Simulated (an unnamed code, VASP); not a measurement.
**Si181AsC10 (crystal/amorphous interface of Si with 5 % C on Si sites, (110)): VASP beside the unnamed code**

One calculation is typed for both programs; each brings its own data sets. How far apart do they land? Of the first pair: The structure shown is the start of the unnamed-code relaxation below; VASP solves that cell, so the two are compared at the walk's first step.

Program: the unnamed code. Level of theory: plane waves, with VASP 6.6.1 beside it; PBE. Results are calculated unless marked as measured.

## Step 1: Set-up

The cell holds 192 atoms: 181 Si, 10 C and 1 As. Its edges and angles: a = 10.864 Å, b = 15.364 Å, c = 23.297 Å, α = 90.0°, β = 90.0°, γ = 90.0°. It derives from Si (diamond Si). As first built, before any earlier steps moved the atoms or strained the cell (in the runner's words): A 2 x 2 x 3 block of diamond Si (a = 5.432 A), 5 % of Si replaced at random by C with its (110) planes normal to z; the lower 33 % held fixed, the rest melted at 3500 K for 10 ps and cooled to 500 K at 100 K/ps with the Tersoff potential (Tersoff, Phys. Rev. B 39, 5566 (1989)); then all atoms free for 10 ps at 500 K, the cell's length along z at zero stress. . The structure's axis is c. Nearest the centre at fractional (0.360, 0.711, 0.301): As192 at 0.00 Å, C186 at 1.85 Å, Si25 at 2.35 Å, Si22 at 2.35 Å, Si13 at 2.38 Å, Si65 at 3.01 Å, Si162 at 3.38 Å, C190 at 3.56 Å.

## Step 2: unnamed code: relaxation, PBE

The unnamed code runs on its default PAW (the set named soft_2) files.

The two programs are compared at the cell with which this relaxation starts, whose forces are those of its first step.

input.yaml

```yaml
crystal:
  lattice:
    - [10.864, 0.0, 0.0]
    - [0.0, 15.36402, 0.0]
    - [0.0, 0.0, 23.29738]
  atoms:
    - { symbol: Si, position: [0.25274, 0.19249, 0.05098] }
    - { symbol: Si, position: [0.37457, 0.19689, 0.13443] }
    - { symbol: Si, position: [0.51312, 0.56622, 0.12826] }
    - { symbol: Si, position: [0.6177, 0.57062, 0.21868] }
[... 4 atom lines left out ...]
    - { symbol: Si, position: [0.24428, 0.44653, 0.21638] }
    - { symbol: Si, position: [0.34678, 0.45078, 0.30578] }
    - { symbol: Si, position: [0.48493, 0.32726, 0.29825] }
[... 1 atom line left out ...]
    - { symbol: Si, position: [0.47229, 0.57763, 0.2974] }
[... 1 atom line left out ...]
    - { symbol: Si, position: [0.24283, 0.44155, 0.05118] }
    - { symbol: Si, position: [0.37419, 0.44497, 0.13281] }
    - { symbol: Si, position: [0.23577, 0.68868, 0.0541] }
[... 2 atom lines left out ...]
    - { symbol: Si, position: [0.63015, 0.07576, 0.2211] }
    - { symbol: Si, position: [0.49902, 0.81933, 0.13622] }
    - { symbol: Si, position: [0.6219, 0.82424, 0.22176] }
    - { symbol: Si, position: [0.2489, 0.69912, 0.21464] }
    - { symbol: As, position: [0.35981, 0.71073, 0.30112] }
    - { symbol: Si, position: [0.24776, 0.94616, 0.21996] }
[... 1 atom line left out ...]
    - { symbol: Si, position: [0.49414, 0.83069, 0.30584] }
[... 2 atom lines left out ...]
    - { symbol: Si, position: [0.62422, 0.06456, 0.05155] }
[... 2 atom lines left out ...]
    - { symbol: Si, position: [0.76414, 0.18911, 0.0456] }
    - { symbol: Si, position: [0.87349, 0.19421, 0.13352] }
[... 7 atom lines left out ...]
    - { symbol: Si, position: [0.89613, 0.43792, 0.296] }
[... 7 atom lines left out ...]
    - { symbol: Si, position: [0.86346, 0.69049, 0.13673] }
    - { symbol: Si, position: [0.9984, 0.06854, 0.13166] }
    - { symbol: Si, position: [0.12662, 0.07212, 0.21236] }
    - { symbol: Si, position: [0.98801, 0.81775, 0.13369] }
    - { symbol: Si, position: [0.11782, 0.82157, 0.21641] }
[... 1 atom line left out ...]
    - { symbol: Si, position: [0.87342, 0.69426, 0.30394] }
[... 8 atom lines left out ...]
    - { symbol: Si, position: [0.2564, 0.21213, 0.37816] }
[... 9 atom lines left out ...]
    - { symbol: Si, position: [0.40145, 0.67228, 0.73268] }
    - { symbol: Si, position: [0.20901, 0.23736, 0.57289] }
[... 15 atom lines left out ...]
    - { symbol: C, position: [0.36805, 0.25855, 0.75044] }
[... 2 atom lines left out ...]
    - { symbol: Si, position: [0.97982, 0.50628, 0.64141] }
[... 6 atom lines left out ...]
    - { symbol: Si, position: [0.95619, 0.88206, 0.52092] }
[... 23 atom lines left out ...]
    - { symbol: Si, position: [0.83027, 0.00729, 0.61017] }
[... 2 atom lines left out ...]
    - { symbol: Si, position: [0.76232, 0.20247, 0.36883] }
[... 4 atom lines left out ...]
    - { symbol: Si, position: [0.05683, 0.76484, 0.47305] }
    - { symbol: Si, position: [0.62078, 0.3227, 0.37531] }
[... 16 atom lines left out ...]
    - { symbol: C, position: [0.89285, 0.18449, 0.98118] }
[... 3 atom lines left out ...]
    - { symbol: Si, position: [0.87031, 0.97508, 0.79282] }
[... 3 atom lines left out ...]
    - { symbol: Si, position: [0.61275, 0.31341, 0.82836] }
[... 1 atom line left out ...]
    - { symbol: Si, position: [0.32787, 0.80036, 0.59158] }
[... 2 atom lines left out ...]
    - { symbol: Si, position: [0.24253, 0.69607, 0.51741] }
[... 18 atom lines left out ...]
    - { symbol: Si, position: [0.82551, 0.65295, 0.96877] }
[... 1 atom line left out ...]
    - { symbol: Si, position: [0.8829, 0.95026, 0.9724] }
[... 3 atom lines left out ...]
    - { symbol: Si, position: [0.19863, 0.90613, 0.90309] }
[... 1 atom line left out ...]
    - { symbol: Si, position: [0.78343, 0.95509, 0.48228] }
kpoints:
  mp_grid: { grid: [1, 1, 1] }
hamiltonian:
  xc: pbe
scf:
  occupations: { method: gaussian, width: 0.025 }
output:
  forces: true
  eigenvalues: true
relax:
  f_tol: 0.05
  max_steps: 90
```

The run is started by

```
$ dft run input.yaml --threads 4 --pin off --max-ram 15872MiB --backend cpu --events-out ev --progress --plain --runs-dir out
```

Numbers of over 12 decimals in the logs are rounded to 6 here.

What it wrote:

```text
Engine: dft, aarch64-unknown-linux-gnu
Pseudopotentials: kind: paw
Pseudopotential: Si, paw, valence charge 4, recommended cutoff 420 eV (normal), Si.paw
Pseudopotential: C, paw, valence charge 4, recommended cutoff 420 eV (normal), C.paw
Pseudopotential: As, paw, valence charge 15, recommended cutoff 420 eV (normal), As.paw
Functional definition: PBE
  parameter kappa = 0.804
  parameter beta = 0.066725
  exchange = pbe_x(kappa = kappa, mu = beta*pi^2/3)
  correlation = pbe_c(beta = beta)
Crystal: 192 atoms, lattice volume = 3888.676 Å³
Basis set: ecut = 420 eV, 75979 PW (Γ), exchange–correlation on 150×216×320 points (8 copies of the dense FFT grid, shifted against one another)
Bands: 582, of which v1, the nominal top of the filled ones, is band 390 counted from 1 (389 counted from 0)
Symmetry: 1 space group operations
Space group: P1 (ITA 1), of the structure as read, at distance tolerance 1.6e-4 Å
k-points: 1
Non-local potential: Si, projectors of the file, l = 0: 2, l = 1: 2, l = 2: 2
Non-local potential: C, projectors of the file, l = 0: 2, l = 1: 2, l = 2: 1
Non-local potential: As, projectors of the file, l = 0: 2, l = 1: 2, l = 2: 3, l = 3: 1
PAW form: soft (Blöchl's): semilocal exchange-correlation on the pseudo side does not see the compensation charge
PAW one-centre angular grid: Si, 110 points (default); XC on 64 Gauss nodes
PAW one-centre angular grid: C, 110 points (default); XC on 64 Gauss nodes
PAW one-centre angular grid: As, 590 points (default); XC on 64 Gauss nodes
Initial density: superposition of atomic densities (neutral atoms: chi_scale 0, normalization atom), corrected by the library's trained network
Initial wavefunctions: pseudopotential atomic-orbital guess
Functional: x = pbe(κ = 0.804, μ = 0.219515), c = pbe(β = 0.066725)
SCF iter   1: F=—  HF=-122406.311570 eV  |F-HF|=—  |Δ(HF+E_count)|=         —  Δρ=3.38e-3  dr2=1.75e0  ethr=1.77e-3  ⟨swp⟩=6.0  Hψ=2683  notcnv=0  defer=108
preconditioner: auto → Resta (q_TF=auto, 2.087 Å⁻¹)  ε∞=5.5  [insulator: Δε(μ)=0.190 eV  Ē_g=7.814 eV  σ=0.025 eV  W_gap=0.50  n_scr=606 (ndim 8)  ℏωp=16.5 eV  f_vac=0.005  D(μ)=45.14/eV (n_scr^D=200)  ε∞_Penn≈5.5]
SCF iter   2: F=—  HF=-122406.147157 eV  |F-HF|=—  |Δ(HF+E_count)|=   1.64e-1  Δρ=1.68e-3  dr2=2.90e-1  ethr=2.25e-4  ⟨swp⟩=2.0  Hψ=672  notcnv=0  defer=158
SCF iter   3: F=—  HF=-122406.120543 eV  |F-HF|=—  |Δ(HF+E_count)|=   2.66e-2  Δρ=5.28e-4  dr2=2.89e-2  ethr=3.72e-5  ⟨swp⟩=2.0  Hψ=548  notcnv=0  defer=186
SCF iter   4: F=—  HF=-122406.123516 eV  |F-HF|=—  |Δ(HF+E_count)|=   2.97e-3  Δρ=3.97e-4  dr2=2.43e-2  ethr=3.71e-6  ⟨swp⟩=2.0  Hψ=959  notcnv=0  defer=186
SCF iter   5: F=—  HF=-122406.122499 eV  |F-HF|=—  |Δ(HF+E_count)|=   1.02e-3  Δρ=1.12e-4  dr2=2.10e-3  ethr=3.12e-6  ⟨swp⟩=2.0  Hψ=398  notcnv=0  defer=186
SCF iter   6: F=—  HF=-122406.122674 eV  |F-HF|=—  |Δ(HF+E_count)|=   1.75e-4  Δρ=3.50e-5  dr2=1.89e-4  ethr=2.70e-7  ⟨swp⟩=3.0  Hψ=801  notcnv=0  defer=186
SCF iter   7: F=-122406.122713 eV  HF=-122406.122739 eV  |F-HF|=2.57e-5  |Δ(HF+E_count)|=   6.42e-5  Δρ=1.69e-5  dr2=4.69e-5  ethr=8.02e-9  ⟨swp⟩=15.0  Hψ=4060  notcnv=0
SCF 1 converged in 7 iterations: F = -122406.122713 eV  dr2 = 4.69e-5
  greatest PAW one-centre occupation: 0.999 electrons in one spin orbital (limit 2), on the As atom at site 23 (counted from 0), in its partial waves of l = 2
relax step   1: F+E_penalty+E_count = -122406.12271303 eV  Δ(F+E_penalty+E_count) = +0.000e0 eV  max|allowed force component| = 1.017e0 eV/Å  Δτ_max = 0.0000 Å  (7 SCF iters, dr2 threshold 6.25e-5 eV, accepted)
Initial density: handed on by an earlier stage of this run
Initial wavefunctions: those handed on with the density
iter 1 solved again at ethr=2.22e-5 eV; its pass at ethr=3.10e-3 eV (dr2=1.73e-1 eV) is discarded
SCF iter   1: F=—  HF=-122406.307716 eV  |F-HF|=—  |Δ(HF+E_count)|=         —  Δρ=1.88e-3  dr2=2.10e-1  ethr=2.22e-5  ⟨swp⟩=2.0  Hψ=1752  notcnv=0  defer=186
preconditioner: auto → Resta (q_TF=auto, 2.087 Å⁻¹)  ε∞=5.5  [insulator: Δε(μ)=0.115 eV  Ē_g=7.809 eV  σ=0.025 eV  W_gap=0.52  n_scr=606 (ndim 8)  ℏωp=16.5 eV  f_vac=0.006  D(μ)=49.63/eV (n_scr^D=240)  ε∞_Penn≈5.5]
SCF iter   2: F=—  HF=-122406.286435 eV  |F-HF|=—  |Δ(HF+E_count)|=   2.13e-2  Δρ=9.33e-4  dr2=3.09e-2  ethr=2.22e-5  ⟨swp⟩=2.0  Hψ=781  notcnv=0  defer=186
SCF iter   3: F=—  HF=-122406.282235 eV  |F-HF|=—  |Δ(HF+E_count)|=   4.20e-3  Δρ=3.48e-4  dr2=6.98e-3  ethr=3.97e-6  ⟨swp⟩=2.0  Hψ=781  notcnv=0  defer=186
SCF iter   4: F=—  HF=-122406.282057 eV  |F-HF|=—  |Δ(HF+E_count)|=   1.78e-4  Δρ=6.17e-5  dr2=3.38e-4  ethr=8.96e-7  ⟨swp⟩=2.0  Hψ=781  notcnv=0  defer=186
iter 5 did not close the SCF: its close was put off for the readings that it lacked (scf_convergence_deferred on its scf_iter line)
[...]
- { symbol: Si, position: [0.595729, 0.157535, 0.819002] }
    - { symbol: Si, position: [0.982445, 0.292183, 0.972187] }
    - { symbol: Si, position: [0.374748, 0.188066, 0.966637] }
    - { symbol: Si, position: [0.083676, 0.270456, 0.879569] }
    - { symbol: Si, position: [0.393002, 0.442029, 0.978052] }
    - { symbol: Si, position: [0.503208, 0.312041, 0.977267] }
    - { symbol: C, position: [0.368196, 0.258676, 0.750681] }
    - { symbol: Si, position: [0.519420, 0.564793, 0.994176] }
    - { symbol: Si, position: [0.335289, 0.473327, 0.884292] }
    - { symbol: Si, position: [0.979220, 0.505850, 0.641643] }
    - { symbol: Si, position: [0.172718, 0.396702, 0.838086] }
    - { symbol: C, position: [0.274683, 0.735106, 0.368388] }
    - { symbol: Si, position: [0.604954, 0.859361, 0.486199] }
    - { symbol: Si, position: [0.528207, 0.015651, 0.675474] }
    - { symbol: Si, position: [0.423152, 0.908689, 0.534373] }
    - { symbol: Si, position: [0.216426, 0.963769, 0.387844] }
    - { symbol: Si, position: [0.955837, 0.881416, 0.520548] }
    - { symbol: Si, position: [0.173074, 0.699699, 0.732328] }
    - { symbol: Si, position: [0.849593, 0.466640, 0.841594] }
    - { symbol: Si, position: [0.159440, 0.862108, 0.659891] }
    - { symbol: Si, position: [0.659290, 0.495339, 0.684980] }
    - { symbol: Si, position: [0.639073, 0.649437, 0.598266] }
    - { symbol: Si, position: [0.632201, 0.828706, 0.386493] }
    - { symbol: Si, position: [0.458275, 0.270880, 0.688777] }
    - { symbol: Si, position: [0.622857, 0.084793, 0.380102] }
    - { symbol: Si, position: [0.105806, 0.100495, 0.378403] }
[...]
- { symbol: C, position: [0.078028, 0.763280, 0.682662] }
[...]
- { symbol: C, position: [0.560117, 0.123977, 0.448030] }
[...]
- { symbol: C, position: [0.892796, 0.184774, 0.981265] }
[...]
- { symbol: C, position: [0.438904, 0.572258, 0.418133] }
[...]
- { symbol: C, position: [0.785055, 0.054494, 0.534002] }
[...]
- { symbol: Si, position: [0.786806, 0.843607, 0.748129] }
    - { symbol: Si, position: [0.883095, 0.950598, 0.972370] }
    - { symbol: Si, position: [0.037891, 0.845507, 0.959698] }
    - { symbol: Si, position: [0.909708, 0.755483, 0.681995] }
    - { symbol: Si, position: [0.993246, 0.081120, 0.970441] }
    - { symbol: Si, position: [0.198825, 0.906421, 0.902979] }
    - { symbol: Si, position: [0.110982, 0.551477, 0.719008] }
    - { symbol: Si, position: [0.782704, 0.954434, 0.482377] }
```

The job ended after 5.7 min (4 threads of Arm Neoverse V2, shared host; peak memory 5.5 GiB).

## Step 3: VASP: single point, PBE, start cell, pair 1

The same cell, functional, mesh and smearing now go to VASP, with its own data sets.

Lines of VASP's logs that name or quote its potential files are left out.

INCAR

```
SYSTEM = Si181AsC10
PREC = Accurate
ENCUT = 520
EDIFF = 1E-06
NELM = 120
ISMEAR = 0
SIGMA = 0.025
LREAL = Auto
ALGO = Normal
GGA = PE
NBANDS = 518
LORBIT = 11
LWAVE = .FALSE.
LCHARG = .FALSE.
ISIF = 2
LASPH = .TRUE.
GGA_COMPAT = .FALSE.
```

POSCAR

```
Si181AsC10
1.0
   10.8640000000      0.0000000000      0.0000000000
    0.0000000000     15.3640200000      0.0000000000
    0.0000000000      0.0000000000     23.2973800000
Si C As
181 10 1
Direct
    0.2527430044      0.1924886846      0.0509799814
    0.3745673785      0.1968885747      0.1344314253
    0.5131167158      0.5662189974      0.1282590575
    0.6177006627      0.5706188875      0.2186812423
[... 4 atom lines left out ...]
    0.2442838733      0.4465302701      0.2163805544
    0.3467783505      0.4507804598      0.3057811651
    0.4849318851      0.3272581004      0.2982481292
[... 1 atom line left out ...]
    0.4722938144      0.5776287716      0.2973982482
[... 1 atom line left out ...]
    0.3741899853      0.4449681789      0.1328089253
    0.2357695140      0.6886804365      0.0541005040
    0.3771723122      0.6910626255      0.1327488327
[... 2 atom lines left out ...]
    0.4990243004      0.8193298369      0.1362213262
    0.6218980118      0.8242374066      0.2217588416
    0.2488954345      0.6991204125      0.2146378692
    0.2477632548      0.9461586225      0.2199603561
    0.3633468336      0.9553489256      0.3074594654
    0.4941365979      0.8306875414      0.3058412577
[... 1 atom line left out ...]
    0.4933634021      0.0778311926      0.2998319983
[... 2 atom lines left out ...]
    0.3775681149      0.9463018142      0.1378910418
[... 2 atom lines left out ...]
    0.9947993373      0.5688810611      0.1368780524
    0.1255430781      0.5738602267      0.2181919169
[... 7 atom lines left out ...]
    0.0092691458      0.5712372153      0.3042015883
[... 7 atom lines left out ...]
    0.9880062592      0.8177482195      0.1336888526
    0.1178203240      0.8215688342      0.2164106007
    0.7441089838      0.6958204949      0.2219906273
    0.8734167894      0.6942584037      0.3039397563
    0.7521907216      0.9484822332      0.2205913283
[... 1 atom line left out ...]
    0.0011229750      0.8229421727      0.3039182947
[... 8 atom lines left out ...]
    0.3082382180      0.6527523396      0.4221504736
[... 9 atom lines left out ...]
    0.5953240059      0.5763009941      0.3812617556
    0.3506259205      0.4705669480      0.4353279210
[... 15 atom lines left out ...]
    0.6057161267      0.8598075243      0.4857885307
[... 2 atom lines left out ...]
    0.2184738586      0.9634783084      0.3874298312
[... 6 atom lines left out ...]
    0.6317102356      0.8298674435      0.3857300692
[... 23 atom lines left out ...]
    0.0568298969      0.7648388898      0.4730489008
[... 2 atom lines left out ...]
    0.2736100884      0.9920515594      0.4833590730
[... 4 atom lines left out ...]
    0.1314801178      0.5485673671      0.3895717029
    0.7325570692      0.4500775188      0.3685221257
[... 16 atom lines left out ...]
    0.7409333579      0.6960417911      0.3849488655
[... 3 atom lines left out ...]
    0.2425257732      0.6960678260      0.5174101122
[... 3 atom lines left out ...]
    0.2619937408      0.5375220808      0.5255612434
[... 1 atom line left out ...]
    0.1459683358      0.8130814722      0.3819485281
[... 2 atom lines left out ...]
    0.7506903535      0.9597097635      0.3818798509
[... 18 atom lines left out ...]
    0.2322072901      0.4464586742      0.3712220001
[... 1 atom line left out ...]
    0.2672588365      0.7312474209      0.3662386071
[... 3 atom lines left out ...]
    0.4402706186      0.5730531462      0.4183517632
[... 1 atom line left out ...]
    0.3598122239      0.7107319569      0.3011196967
```

KPOINTS

```
Automatic mesh
0
Gamma
1 1 1
0 0 0
```

Potentials, in the order of the species: Si, C and As (PBE family, release 64).

The run is started by

```
$ export OMP_NUM_THREADS=3
$ mpirun -np 1 vasp_gam
```

What it wrote:

```text
[banner, memory and clock lines left out]
running    1 mpi-ranks, on    1 nodes
[...]
Offloading initialized ...    1 GPUs detected
[...]
LDA part: xc-table for (Slater+PW92), standard interpolation
 POSCAR, INCAR and KPOINTS ok, starting setup
[...]
entering main loop
       N       E                     dE             d eps       ncg     rms          rms(c)
DAV:   1     0.385385216045E+04    0.38539E+04   -0.33663E+05  1036   0.131E+03
DAV:   2    -0.556884380549E+03   -0.44107E+04   -0.41350E+04  1296   0.220E+02
DAV:   3    -0.105603998625E+04   -0.49916E+03   -0.48635E+03  1288   0.659E+01
DAV:   4    -0.107553551391E+04   -0.19496E+02   -0.19326E+02  1264   0.152E+01
[...]
DAV:  21    -0.103774502731E+04    0.37430E-05   -0.77450E-05  1528   0.112E-02    0.130E-02
DAV:  22    -0.103774503259E+04   -0.52795E-05   -0.34854E-05  1144   0.676E-03    0.581E-03
DAV:  23    -0.103774503345E+04   -0.86144E-06   -0.34243E-06  1072   0.226E-03
   1 F= -.10377450E+04 E0= -.10377380E+04  d E =-.141238E-01
```

OUTCAR, selected parts (step 3):

```text
  FREE ENERGIE OF THE ION-ELECTRON SYSTEM (eV)
  ---------------------------------------------------
  free  energy   TOTEN  =     -1037.7450334510 eV

  energy  without entropy=    -1037.7309096364  energy(sigma->0) =    -1037.73797154
```

The run ends at a pressure of -1.38 GPa, with forces up to 1.2 eV/Å.

(Part 1 of 2 ends here.)

[Lines on the potential files, build, host, timing and source positions are cut from VASP's logs without a mark.]

[Logs are printed without paths, hosts, clocks, repeated set-up lines and the standing remarks that a program may print on its own settings, such as how far it seeks lower states.]

[Hosts, paths, dates, database ids (printed as entryN), source tags and the programs' standing remarks are cut or masked in the printed files.]

[VASP runs that did not converge can be left out without a line of their own.]
